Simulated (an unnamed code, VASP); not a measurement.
# AlCo: VASP beside the unnamed code

Wanted: the spread between two codes on one cell, functional and k mesh. The cell is taken from a series of runs on this material, whose earlier steps may have relaxed, scaled, displaced or heated it; both programs get it as it stands.

Calculated with the unnamed code; plane waves, with VASP 6.6.1 beside it; LDA.

## Step 1: Starting point

The structure is tetragonal, space group P4/mmm (No. 123). Conventional cell: a = 2.710 Å, b = 2.710 Å, c = 2.891 Å, α = 90.00°, β = 90.00°, γ = 90.00°. Nearest to Al lie 8 Co at 2.40 Å. Nearest to Co lie 8 Al at 2.40 Å. Farther neighbours are not listed.

## Step 2: unnamed code: zone-centre phonons, LDA

The unnamed code runs on its PAW soft_1 files.

Second derivatives magnify differences that forces hide, and they need a tight electronic threshold.

The input, input.yaml:

```yaml
crystal:
  lattice:
    - [2.7095341678, 0.0, 0.0]
    - [0.0, 2.7095341678, 0.0]
    - [0.0, 0.0, 2.8911833711]
  atoms:
    - { symbol: Al, position: [0.0, 0.0, 0.0] }
    - { symbol: Co, position: [0.5, 0.5, 0.5] }
kpoints:
  mp_grid: { grid: [16, 16, 16] }
hamiltonian:
  xc: lda
  pseudopotentials: { kind: paw, paw: { folder: soft_1 }, xc_functional: pbe }
scf:
  occupations: { method: methfessel_paxton, width: 0.2 }
output:
  eigenvalues: true
phonons:
  method: dfpt
```

On the command line:

```console
dft run input.yaml --threads 4 --pin off --max-ram 10240MiB --backend cpu --events-out ev --progress --plain --runs-dir out
```

Numbers of over 12 decimals in the logs are rounded to 6 here.

The log of the run:

```text
zone centre: on kpoints.mp_grid the ground state, and the responses unless they are solved on pairs of k-points, stand on 729 of the mesh's 4096 k-points, reduced under 8 symmetry operations, with k and −k counted as one. Each operation leaves every solved displacement unchanged or reverses it
Engine: dft, x86_64-unknown-linux-gnu
Pseudopotentials: kind: paw
Pseudopotential: Al, paw, valence charge 3, recommended cutoff 420 eV (normal), soft_1/Al.paw
Pseudopotential: Co, paw, valence charge 17, recommended cutoff 420 eV (normal), soft_1/Co.paw
Functional definition: SPW92
  exchange = slater_x
  correlation = pw_c
Crystal: 2 atoms, lattice volume = 21.226 Å³
Basis set: ecut = 420 eV, 405 PW (Γ), exchange–correlation on 40×40×40 points (8 copies of the dense FFT grid, shifted against one another)
Bands: 14, of which v1, the nominal top of the filled ones, is band 10 counted from 1 (9 counted from 0)
Symmetry: 16 space group operations
k-points: 729 of 4096 (irreducible under 8 space group operations)
Non-local potential: Al, projectors of the file, l = 0: 2, l = 1: 2, l = 2: 1
Non-local potential: Co, projectors of the file, l = 0: 3, l = 1: 2, l = 2: 3, l = 3: 1
PAW form: soft (Blöchl's): semilocal exchange-correlation on the pseudo side does not see the compensation charge
PAW frozen core: Al, regenerated for the run's functional, and the local potential with it (the file was generated under x = pbe(κ = 0.804, μ = 0.219515), c = pbe(β = 0.066725))
PAW frozen core: Co, regenerated for the run's functional, and the local potential with it (the file was generated under x = pbe(κ = 0.804, μ = 0.219515), c = pbe(β = 0.066725))
PAW one-centre angular grid: Al, 110 points (default); XC on 64 Gauss nodes
PAW one-centre angular grid: Co, 590 points (default); XC on 64 Gauss nodes
Initial density: superposition of atomic densities (chi_scale 0.1, normalization cell, long waves kept (reshape's long-wave potential 0.00 eV rms))
Initial wavefunctions: pseudopotential atomic-orbital guess
Functional: x = slater, c = lda
SCF iter   1: F=—  HF=-5577.204212 eV  |F-HF|=—  |Δ(HF+E_count)|=         —  Δρ=6.66e-2  dr2=8.40e-1  ethr=3.10e-3  ⟨swp⟩=4.2  Hψ=46666  notcnv=0
preconditioner: auto → none  [metal: Δε(μ)=0.013 eV  Ē_g=9.118 eV  σ=0.200 eV  W_gap=0.05  n_scr=6 (ndim 8)  ℏωp=27.9 eV  f_vac=0.000  D(μ)=0.83/eV (n_scr^D=6)  sad-step TF]
SCF iter   2: F=—  HF=-5577.164105 eV  |F-HF|=—  |Δ(HF+E_count)|=   4.01e-2  S|Δr|=    0.00e0  Δρ=7.65e-2  dr2=1.10e0  ethr=3.10e-3  ⟨swp⟩=1.1  Hψ=16120  notcnv=0
SCF iter   3: F=—  HF=-5576.969291 eV  |F-HF|=—  |Δ(HF+E_count)|=   1.95e-1  S|Δr|=    0.00e0  Δρ=1.66e-2  dr2=4.68e-2  ethr=3.10e-3  ⟨swp⟩=2.1  Hψ=13875  notcnv=0
SCF iter   4: F=—  HF=-5576.961368 eV  |F-HF|=—  |Δ(HF+E_count)|=   7.92e-3  S|Δr|=    0.00e0  Δρ=1.55e-3  dr2=3.81e-4  ethr=2.34e-4  ⟨swp⟩=1.1  Hψ=15676  notcnv=0  defer=18
SCF iter   5: F=—  HF=-5576.961329 eV  |F-HF|=—  |Δ(HF+E_count)|=   3.95e-5  S|Δr|=    0.00e0  Δρ=1.88e-4  dr2=7.73e-6  ethr=1.91e-6  ⟨swp⟩=2.2  Hψ=14021  notcnv=0  defer=18
SCF iter   6: F=—  HF=-5576.961326 eV  |F-HF|=—  |Δ(HF+E_count)|=   2.56e-6  S|Δr|=    0.00e0  Δρ=2.31e-5  dr2=2.78e-8  ethr=3.87e-8  ⟨swp⟩=2.2  Hψ=13417  notcnv=0  defer=18
SCF iter   7: F=—  HF=-5576.961325 eV  |F-HF|=—  |Δ(HF+E_count)|=   1.60e-6  S|Δr|=    0.00e0  Δρ=5.27e-6  dr2=2.02e-9  ethr=1.39e-10  ⟨swp⟩=2.1  Hψ=16151  notcnv=0  defer=20
SCF iter   8: F=—  HF=-5576.961325 eV  |F-HF|=—  |Δ(HF+E_count)|=  8.50e-10  S|Δr|=    0.00e0  Δρ=3.99e-7  dr2=2.19e-11  ethr=1.01e-11  ⟨swp⟩=2.2  Hψ=16656  notcnv=0  defer=20
SCF iter   9: F=-5576.961325 eV  HF=-5576.961325 eV  |F-HF|=1.82e-12  |Δ(HF+E_count)|=  2.73e-12  S|Δr|=    0.00e0  Δρ=1.54e-7  dr2=3.73e-12  ethr=1.00e-12  ⟨swp⟩=5.2  Hψ=42003  notcnv=0
the search or the solves at the SCF's close seem to have found levels that the self-consistency loop had missed (the run counts 1). By its estimate they hold under 1e-12 electrons; where the run keeps them, the occupations were computed again with them
SCF 1 converged in 9 iterations: F = -5576.961325 eV  dr2 = 3.73e-12
  greatest PAW one-centre occupation: 1.002 electrons in one spin orbital (limit 2), on the Co atom at site 1 (counted from 0), in its partial waves of l = 1
DFPT response loops at Γ: preconditioner auto → Kerker (q_TF=auto, 2.701 Å⁻¹) (partly filled bands, converged f_vac=0.000); β = 1.00, the filter's whole step (`scf.mixing.beta` (0.50) is not read by the response loops under this deck's `scf.mixing.preconditioner`; to damp them name `kerker` or `kerker_dos`, under which they read `scf.mixing.beta`, and type it under 1.00, their step now; both keys bind the ground state too); Broyden in place of MSR1
SCF converged after 9 iterations
Stability not checked: this state was not tested for a lower state beside it, because cold or Methfessel-Paxton smearing, or corrected tetrahedra, fill the levels in a way that the test cannot read (fill_not_monotonic; see scf.lower_state_search)
Free energy (F): -5576.961325 eV
Harris-Foulkes:  -5576.961325 eV  (|F-HF|=1.82e-12)
Internal energy: -5576.959862 eV  (E = F + TS)
E sigma→0 (E₀):  -5576.960959 eV
Entropy (-TS):   -0.001463 eV (-0.731 meV/atom)
Fermi energy:    15.560589 eV
--- Per-component energies (eV) ---
  E_band       = -259.816055
  E_kinetic    = 325.967556
  E_local      = -3394.912499  (includes V_loc(G=0)·N_el)
  E_nonlocal   = 454.227052
  E_hartree    = 1538.715199
  E_xc         = -132.997863
  E_vxc        = -152.967698  (∫ρ·V_xc dr)
  E_paw        = -1959.211102  (= ΣΔE_a)
  E_vpaw       = -569.560987  (= ΣTr[D̂ρ^β])
  E_aug_tail   = -0.000027  (compensation charges beyond the density's cutoff)
  E_ewald      = -2409.222147
  E_core_change = 0.473968  (= ΣΔE_core)
  E_smearing   = -0.001463  (= −TS)
  E_closure    = -0.000000  (closes the sum)
  Σ components = -5576.961325   (vs F -5576.961325, Δ=0.00e0)
--- Band table (eV; the first three rows and the last of 729) ---
  k-point 0: bands = [... 6 lower, 12.3327, 14.7124, 14.7124, 14.9704, 20.4607, 22.9061, 22.9061, 24.4650]
  k-point 1: bands = [... 6 lower, 12.3514, 14.6787, 14.6787, 14.9738, 19.9008, 23.0035, 23.0035, 24.9861]
  k-point 2: bands = [... 6 lower, 12.4053, 14.5853, 14.5853, 14.9834, 18.7770, 23.2892, 23.2892, 24.9119]
  k-point 728: bands = [... 6 lower, 11.3619, 15.3206, 15.5836, 17.9166, 18.1861, 18.1861, 20.5393, 21.3192]
--- Phonons (Γ-DFPT): 4 representative perturbations + reference, on 729 of 4096 k-points (Σ response iterations 12) ---
  k mesh reduced under 8 symmetry operations, with k and −k counted as one. Each operation leaves every solved displacement unchanged or reverses it
  ASR residual: 4.980e-5 → 0.000e0 eV/Å²; symmetrization residual: 9.576e-7 eV/Å²
  ASR residual per site (eV/Å²): 1.48e-5 4.98e-5
  Γ frequencies (cm⁻¹): 0.00 0.00 0.00 357.47 357.47 365.41
  non-analytic LO–TO correction: not included (Born effective charges unavailable; polar crystals: no LO–TO splitting at Γ)
```

Wall time 79 s (4 threads of AMD EPYC (Zen 3), shared host); peak memory 0.93 GiB.

In the SCF lines HF is the Harris–Foulkes energy and dr2 the Hartree energy of the density residual, in eV; the loop may stop once dr2 is under the threshold and the program's other checks hold. Hψ counts applications of the Hamiltonian.

(Continued in part 2 of 2.)

[Lines on the potential files, build, host, timing and source positions are cut from VASP's logs without a mark.]

[Logs are printed without paths, hosts, clocks, repeated set-up lines and the standing remarks that a program may print on its own settings, such as how far it seeks lower states.]

[Hosts, paths, dates, database ids (printed as entryN), source tags and the programs' standing remarks are cut or masked in the printed files.]

[VASP runs that did not converge can be left out without a line of their own.]
